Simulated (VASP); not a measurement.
# ZrCdS3 (Pm-3m) in VASP: further runs

The runs below take ZrCdS3 through single point, relaxation of cell and atoms, with LDA.

All numbers are computed with VASP 6.6.1; they aren't measurements. Logs are shortened: lines on timing, memory, paths and dates and some standing lists are left out, and cuts for length are marked.

## 1. The cell of the first run

The structure is cubic, space group Pm-3m (No. 221). The conventional cell has a = 4.710 Å, b = 4.710 Å, c = 4.710 Å, α = 90.00°, β = 90.00°, γ = 90.00°. Within 3.1 Å of Cd (site symmetry m-3m) lie 6 S at 2.36 Å. Zr (site symmetry m-3m) has 12 S at 3.33 Å and 8 Cd at 4.08 Å within 4.4 Å. S (site symmetry 4/mmm) has 2 Cd at 2.36 Å within 3.1 Å.

## 2. Single point, LDA

Input file INCAR:

```
SYSTEM = ZrCdS3
  ALGO = Normal
  EDIFF = 1E-6
  ENCUT = 520
  ISIF = 2
  ISMEAR = -1
  LASPH = .True.
  LCHARG = .False.
  LREAL = .False.
  LWAVE = .False.
  NBANDS = 29
  NELM = 80
  PREC = Accurate
  SIGMA = 0.05
```

Input file KPOINTS:

```
k-points
0
Gamma
  5 5 5
  0 0 0
```

Input file POSCAR:

```
ZrCdS3
1.0
    4.7101756064      0.0000000000      0.0000000000
    0.0000000000      4.7101756064      0.0000000000
    0.0000000000      0.0000000000      4.7101756064
Cd Zr S
1 1 3
Direct
    0.0000000000      0.0000000000      0.0000000000
    0.5000000000      0.5000000000      0.5000000000
    0.0000000000      0.5000000000      0.0000000000
    0.5000000000      0.0000000000      0.0000000000
    0.0000000000      0.0000000000      0.5000000000
```

Potentials or basis: VASP PAW LDA potentials, release 64 (Cd, Zr_sv, S).

Launch:

```
> cat potpaw_LDA.64/Cd/POTCAR potpaw_LDA.64/Zr_sv/POTCAR potpaw_LDA.64/S/POTCAR > POTCAR
> mpirun -np 1 vasp_std > vasp.out
```

OUTCAR:

```text
SYSTEM = ZrCdS3
   EDIFF = 1E-6
   ENCUT = 520
   ISIF = 2
   ISMEAR = -1
   LASPH = .True.
   LREAL = .False.
   NELM = 80
   PREC = Accurate

 ion  position               nearest neighbor table
   1  0.000  0.000  0.000-   3 2.36   4 2.36   5 2.36   5 2.36   3 2.36   4 2.36
   2  0.500  0.500  0.500-   3 3.33   4 3.33   5 3.33   3 3.33   4 3.33   4 3.33   5 3.33   4 3.33
                             3 3.33   5 3.33   3 3.33   5 3.33
   3  0.000  0.500  0.000-   1 2.36   1 2.36   2 3.33   2 3.33   2 3.33   2 3.33
   4  0.500  0.000  0.000-   1 2.36   1 2.36   2 3.33   2 3.33   2 3.33   2 3.33
   5  0.000  0.000  0.500-   1 2.36   1 2.36   2 3.33   2 3.33   2 3.33   2 3.33

  LATTYP: Found a simple cubic cell.
 ALAT       =     4.7101756064

  Lattice vectors:

 A1 = (   4.7101756064,   0.0000000000,   0.0000000000)
 A2 = (   0.0000000000,   4.7101756064,   0.0000000000)
 A3 = (   0.0000000000,   0.0000000000,   4.7101756064)

Analysis of symmetry for initial positions (statically):
=====================================================================
 Subroutine PRICEL returns:
 Original cell was already a primitive cell.

 Routine SETGRP: Setting up the symmetry group for a
 simple cubic supercell.

 Subroutine GETGRP returns: Found 48 space group operations
 (whereof 48 operations were pure point group operations)
 out of a pool of 48 trial point group operations.

The static configuration has the point symmetry O_h .

Analysis of symmetry for dynamics (positions and initial velocities):
=====================================================================
 Subroutine PRICEL returns:
 Original cell was already a primitive cell.

 Routine SETGRP: Setting up the symmetry group for a
 simple cubic supercell.

 Subroutine GETGRP returns: Found 48 space group operations
 (whereof 48 operations were pure point group operations)
 out of a pool of 48 trial point group operations.

The dynamic configuration has the point symmetry O_h .

 Subroutine INISYM returns: Found 48 space group operations
 (whereof 48 operations are pure point group operations),
 and found     1 'primitive' translations

----------------------------------------------------------------------------------------

                                     Primitive cell

  volume of cell :     104.4988

  direct lattice vectors                    reciprocal lattice vectors
     4.710175606  0.000000000  0.000000000     0.212306309  0.000000000  0.000000000
     0.000000000  4.710175606  0.000000000     0.000000000  0.212306309  0.000000000
     0.000000000  0.000000000  4.710175606     0.000000000  0.000000000  0.212306309

  length of vectors
     4.710175606  4.710175606  4.710175606     0.212306309  0.212306309  0.212306309

  position of ions in fractional coordinates (direct lattice)
     0.000000000  0.000000000  0.000000000
     0.500000000  0.500000000  0.500000000
     0.000000000  0.500000000  0.000000000
     0.500000000  0.000000000  0.000000000
     0.000000000  0.000000000  0.500000000

  ion indices of the primitive-cell ions
   primitive index   ion index
                 1           1
                 2           2
                 3           3
                 4           4
                 5           5

----------------------------------------------------------------------------------------

 KPOINTS: k-points

Automatic generation of k-mesh.
 Grid dimensions read from file:
 generate k-points for:    5    5    5

 Generating k-lattice:

  Cartesian coordinates                     Fractional coordinates (reciprocal lattice)
     0.042461262  0.000000000  0.000000000     0.200000000  0.000000000  0.000000000
     0.000000000  0.042461262  0.000000000     0.000000000  0.200000000  0.000000000
     0.000000000  0.000000000  0.042461262     0.000000000  0.000000000  0.200000000

  Length of vectors
     0.042461262  0.042461262  0.042461262

  Shift w.r.t. Gamma in fractional coordinates (k-lattice)
     0.000000000  0.000000000  0.000000000

 Subroutine IBZKPT returns following result:
 ===========================================

 Found     10 irreducible k-points:

 Following reciprocal coordinates:
            Coordinates               Weight
  0.000000  0.000000  0.000000      1.000000
  0.200000  0.000000  0.000000      6.000000
  0.400000  0.000000  0.000000      6.000000
  0.200000  0.200000  0.000000     12.000000
  0.400000  0.200000  0.000000     24.000000
  0.400000  0.400000  0.000000     12.000000
  0.200000  0.200000  0.200000      8.000000
  0.400000  0.200000  0.200000     24.000000
  0.400000  0.400000  0.200000     24.000000
  0.400000  0.400000  0.400000      8.000000
   k-points           NKPTS =     10   k-points in BZ     NKDIM =     10   number of bands    NBANDS=     29
   number of dos      NEDOS =    301   number of ions     NIONS =      5
   total plane-waves  NPLWV =  46656
   dimension x,y,z NGX =    36 NGY =   36 NGZ =   36
   dimension x,y,z NGXF=    72 NGYF=   72 NGZF=   72
   ions per type =               1   1   3
   NGX,Y,Z   is equivalent  to a cutoff of  12.71, 12.71, 12.71 a.u.
   NGXF,Y,Z  is equivalent  to a cutoff of  25.41, 25.41, 25.41 a.u.
 SYSTEM =  ZrCdS3
   PREC   = accura    normal or accurate (medium, high low for compatibility)
   ISTART =      0    job   : 0-new  1-cont  2-samecut
   ICHARG =      2    charge: 1-file 2-atom 10-const
   ISPIN  =      1    spin polarized calculation?
   LNONCOLLINEAR =      F non collinear calculations
   LSORBIT =      F    spin-orbit coupling
   LASPH  =      T    aspherical Exc in radial PAW
   ENCUT  =  520.0 eV  38.22 Ry    6.18 a.u.   8.76  8.76  8.76*2*pi/ulx,y,z
   NELM   =     80;   NELMIN=  2; NELMDL= -5     # of ELM steps
   EDIFF  = 0.1E-05   stopping-criterion for ELM
   LREAL  =      F    real-space projection
[... 7 lines left out ...]
   TEBEG  =    0.0;   TEEND  =   0.0 temperature during run
   PSTRESS=    0.0 pullay stress
   NELECT =      42.0000    total number of electrons
   NUPDOWN=      -1.0000    fix difference up-down
   EMIN   =  10.00;   EMAX   =-10.00  energy-range for DOS
   EFERMI =   0.00;   METHOD = LEGACY
   ISMEAR =    -1;   SIGMA  =   0.05  broadening in eV -4-tet -1-fermi 0-gaus
   EFERMI_NEDOS =   21; number of points for ismear=-14 and -15
   IALGO  =     38    algorithm
   IMIX   =      4    mixing-type and parameters
     AMIX     =   0.40;   BMIX     =  1.00
     AMIX_MAG =   1.60;   BMIX_MAG =  1.00
  volume/ion in A,a.u.               =      20.90       141.04
  Fermi-wavevector in a.u.,A,eV,Ry     =   1.208150  2.283072 19.859420  1.459626
  Thomas-Fermi vector in A             =   2.343766
   LORBIT       =      0    0 simple, 1 ext, 2 COOP (PROOUT), +10 PAW based schemes
   GGA     = CA    functional components
   LHFCALC =     F    Hartree Fock is set to
   AEXX    =    0.0000 exact exchange contribution
   IVDW    =     0    specifies the selected vdW correction
   LEPSILON=     F    determine dielectric tensor
   LRPA    =     F    only Hartree local field effects (RPA)
 non-spin polarized calculation
  energy-cutoff  :      520.00
  volume of cell :      104.50
 maximum number of plane-waves:      2836
 NGX is ok and might be reduce to    36
   NGX = 17   NGY = 17   NGZ = 17

 number of electron      42.0000022 magnetization

 Free energy of the ion-electron system (eV)
  ---------------------------------------------------
  ext. energy  EPLUGINS =         0.00000000
  ---------------------------------------------------
  free energy    TOTEN  =       -23.52091113 eV

  energy without entropy =      -23.48871011  energy(sigma->0) =      -23.50481062

 E-fermi :   5.7996     XC(G=0): -10.5619

 val. band max:        5.7993024340   @ k =   0.2000   0.2000   0.2000
 cond. band min:       5.9180319576   @ k =   0.4000   0.0000   0.0000
 fundamental gap:      0.1187295236
 Fermi energy:         5.7995752266

 k-point     1 :       0.0000    0.0000    0.0000
  band No.  band energies     occupation
      1     -45.1707      2.00000
      2     -23.1911      2.00000
      3     -23.1911      2.00000
      4     -23.1911      2.00000
      5      -8.8650      2.00000
      6      -7.4398      2.00000
[... 21 lines left out ...]
     28       8.2575      0.00000
     29      13.1470      0.00000

 k-point     2 :       0.2000    0.0000    0.0000
  band No.  band energies     occupation
      1     -45.1706      2.00000
      2     -23.1936      2.00000
      3     -23.1909      2.00000
      4     -23.1909      2.00000
      5      -8.7033      2.00000
      6      -7.4269      2.00000
[... 21 lines left out ...]
     28       9.3305      0.00000
     29      12.0785      0.00000

 k-point     3 :       0.4000    0.0000    0.0000
  band No.  band energies     occupation
      1     -45.1705      2.00000
      2     -23.1976      2.00000
      3     -23.1906      2.00000
      4     -23.1906      2.00000
      5      -8.4011      2.00000
      6      -7.4057      2.00000
[... 21 lines left out ...]
     28      10.1572      0.00000
     29      11.1282      0.00000

 k-point     4 :       0.2000    0.2000    0.0000
  band No.  band energies     occupation
      1     -45.1706      2.00000
      2     -23.1934      2.00000
      3     -23.1933      2.00000
      4     -23.1907      2.00000
      5      -8.5398      2.00000
      6      -7.3925      2.00000
[... 21 lines left out ...]
     28       9.8893      0.00000
     29      11.7835      0.00000

 k-point     5 :       0.4000    0.2000    0.0000
  band No.  band energies     occupation
      1     -45.1705      2.00000
      2     -23.1973      2.00000
      3     -23.1929      2.00000
      4     -23.1903      2.00000
      5      -8.2389      2.00000
      6      -7.3571      2.00000
[... 21 lines left out ...]
     28      10.3018      0.00000
     29      11.3636      0.00000

 k-point     6 :       0.4000    0.4000    0.0000
  band No.  band energies     occupation
      1     -45.1704      2.00000
      2     -23.1968      2.00000
      3     -23.1967      2.00000
      4     -23.1900      2.00000
      5      -7.9685      2.00000
      6      -7.1953      2.00000
[... 21 lines left out ...]
     28      10.5329      0.00000
     29      10.7779      0.00000

 k-point     7 :       0.2000    0.2000    0.2000
  band No.  band energies     occupation
      1     -45.1705      2.00000
      2     -23.1932      2.00000
      3     -23.1930      2.00000
      4     -23.1930      2.00000
      5      -8.3700      2.00000
      6      -7.3384      2.00000
[... 21 lines left out ...]
     28      10.0306      0.00000
     29      10.6025      0.00000

 k-point     8 :       0.4000    0.2000    0.2000
  band No.  band energies     occupation
      1     -45.1704      2.00000
      2     -23.1969      2.00000
      3     -23.1927      2.00000
      4     -23.1926      2.00000
      5      -8.0587      2.00000
      6      -7.3187      2.00000
[... 21 lines left out ...]
     28       9.9351      0.00000
     29      11.1701      0.00000

 k-point     9 :       0.4000    0.4000    0.2000
  band No.  band energies     occupation
      1     -45.1703      2.00000
      2     -23.1965      2.00000
      3     -23.1964      2.00000
      4     -23.1923      2.00000
      5      -7.7516      2.00000
      6      -7.1774      2.00000
[... 21 lines left out ...]
     28      10.7472      0.00000
     29      11.5495      0.00000

 k-point    10 :       0.4000    0.4000    0.4000
  band No.  band energies     occupation
      1     -45.1702      2.00000
      2     -23.1960      2.00000
      3     -23.1959      2.00000
      4     -23.1959      2.00000
      5      -7.3149      2.00000
      6      -7.1176      2.00000
[... 21 lines left out ...]
     28      10.7778      0.00000
     29      11.9042      0.00000

------------------------ aborting loop because EDIFF is reached ----------------------------------------

  FORCE on cell =-STRESS in cart. coord.  units (eV):
  Direction    XX          YY          ZZ          XY          YZ          ZX
  --------------------------------------------------------------------------------------
  -------------------------------------------------------------------------------------
  Total        0.5663310      0.5663310      0.5663310     -0.0000000     -0.0000000      0.0000000
  in kB        8.6829970      8.6829970      8.6829970     -0.0000000     -0.0000000      0.0000000
  external PRESSURE =       8.6829970 kB  Pullay stress =       0.0000000 kB

 VOLUME and BASIS-vectors are now :
 -----------------------------------------------------------------------------
  energy-cutoff  :      520.00
  volume of cell :      104.50
      direct lattice vectors                 reciprocal lattice vectors
     4.710175606  0.000000000  0.000000000     0.212306309  0.000000000  0.000000000
     0.000000000  4.710175606  0.000000000     0.000000000  0.212306309  0.000000000
     0.000000000  0.000000000  4.710175606     0.000000000  0.000000000  0.212306309

 POSITION                                       TOTAL-FORCE (eV/Angst)
 -----------------------------------------------------------------------------------
      0.00000      0.00000      0.00000         0.000000      0.000000      0.000000
      2.35509      2.35509      2.35509         0.000000      0.000000      0.000000
      0.00000      2.35509      0.00000         0.000000      0.000000      0.000000
      2.35509      0.00000      0.00000         0.000000      0.000000      0.000000
      0.00000      0.00000      2.35509         0.000000      0.000000      0.000000
 -----------------------------------------------------------------------------------
    total drift:                                0.000000      0.000000      0.000000

  FREE ENERGIE OF THE ION-ELECTRON SYSTEM (eV)
  ---------------------------------------------------
  free  energy   TOTEN  =       -23.5209111318 eV

  energy  without entropy=      -23.4887101087  energy(sigma->0) =      -23.50481062
```

It took 47 s on 1 thread of Intel Xeon 8259CL, shared host; peak memory 0.19 GiB.

Results:

- Free energy: -23.5209 eV
- Pressure: 0.9 GPa
- Band gap on the k mesh: zero (bands 21 and 22 overlap by 0.79 eV)

## 3. Relaxation of cell and atoms, LDA

This run uses another cell than the first one, of 19.95 Å³/atom.

Input file INCAR:

```
PREC = Accurate
ENCUT = 600
EDIFF = 1E-7
ISMEAR = -1
SIGMA = 0.05
LREAL = F
LASPH = T
NELM = 60
ALGO = Normal
ISIF = 3
LWAVE = F
LCHARG = F
GGA = CA
IBRION = 2
NSW = 70
EDIFFG = -0.02
```

Input file KPOINTS:

```
Automatic mesh
0
Gamma
  5 5 5
```

POSCAR, as its differences from that of step 2:

```diff
@@ -2,5 +2,5 @@
 1.0
-    4.7101756064      0.0000000000      0.0000000000
-    0.0000000000      4.7101756064      0.0000000000
-    0.0000000000      0.0000000000      4.7101756064
+    4.6374502000      0.0000000000      0.0000000000
+    0.0000000000      4.6374502000      0.0000000000
+    0.0000000000      0.0000000000      4.6374502000
 Cd Zr S
```

Potentials or basis: VASP PAW LDA potentials, release 64 (Cd, Zr_sv, S).

Launch:

```
> cat potpaw_LDA.64/Cd/POTCAR potpaw_LDA.64/Zr_sv/POTCAR potpaw_LDA.64/S/POTCAR > POTCAR
> mpirun -np 1 vasp_std > vasp.out
```

Run time: 2.7 min. Hardware: 1 thread of Intel Xeon 8259CL, shared host; peak memory 0.22 GiB.

The run converged. Its results:

```yaml
Free_energy: -23.5175 eV
Relaxed_volume: 21.12 Å³/atom
Relaxed_cell: a = 4.727 Å, b = 4.727 Å, c = 4.727 Å, α = 90.00°, β = 90.00°, γ = 90.00°
Space_group_after_relaxing_to_0.1_Å: Pm-3m (No. 221)
Energy_gained_by_relaxing: 19.5 meV/atom
Ionic_steps: 3
Pressure_after_relaxing: 0.0 GPa
```

Step by step:
```
step  energy change (eV)  largest force (eV/Å)  pressure (GPa)  volume (Å³)
   1              0.0000                0.0000            5.65        99.73
   2             -0.0476                0.0000           -3.32       110.23
   3             -0.0977                0.0000           -0.03       105.62
```

Final structure:
```
Cd Zr S
1.0
     4.72690    0.00000    0.00000
     0.00000    4.72690    0.00000
     0.00000    0.00000    4.72690
Cd Zr S
1 1 3
Cartesian
  0.0000 0.0000 0.0000
  2.3634 2.3634 2.3634
  0.0000 2.3634 0.0000
  2.3634 0.0000 0.0000
  0.0000 0.0000 2.3634
```

Levels at points of the mesh, in eV from the Fermi level:
| k point | band 18 | band 19 | band 20 | band 21 | band 22 | band 23 | band 24 | band 25 |
| --- | --- | --- | --- | --- | --- | --- | --- | --- |
| (0.00, 0.00, 0.00) | -1.96 | -1.38 | -1.38 | -1.38 | -0.58 | -0.49 | -0.49 | -0.16 |

Caveat: the highest band is partly filled, so the run has too few bands.

The gap in the log of VASP goes by the Fermi energy; the results here count the filled bands.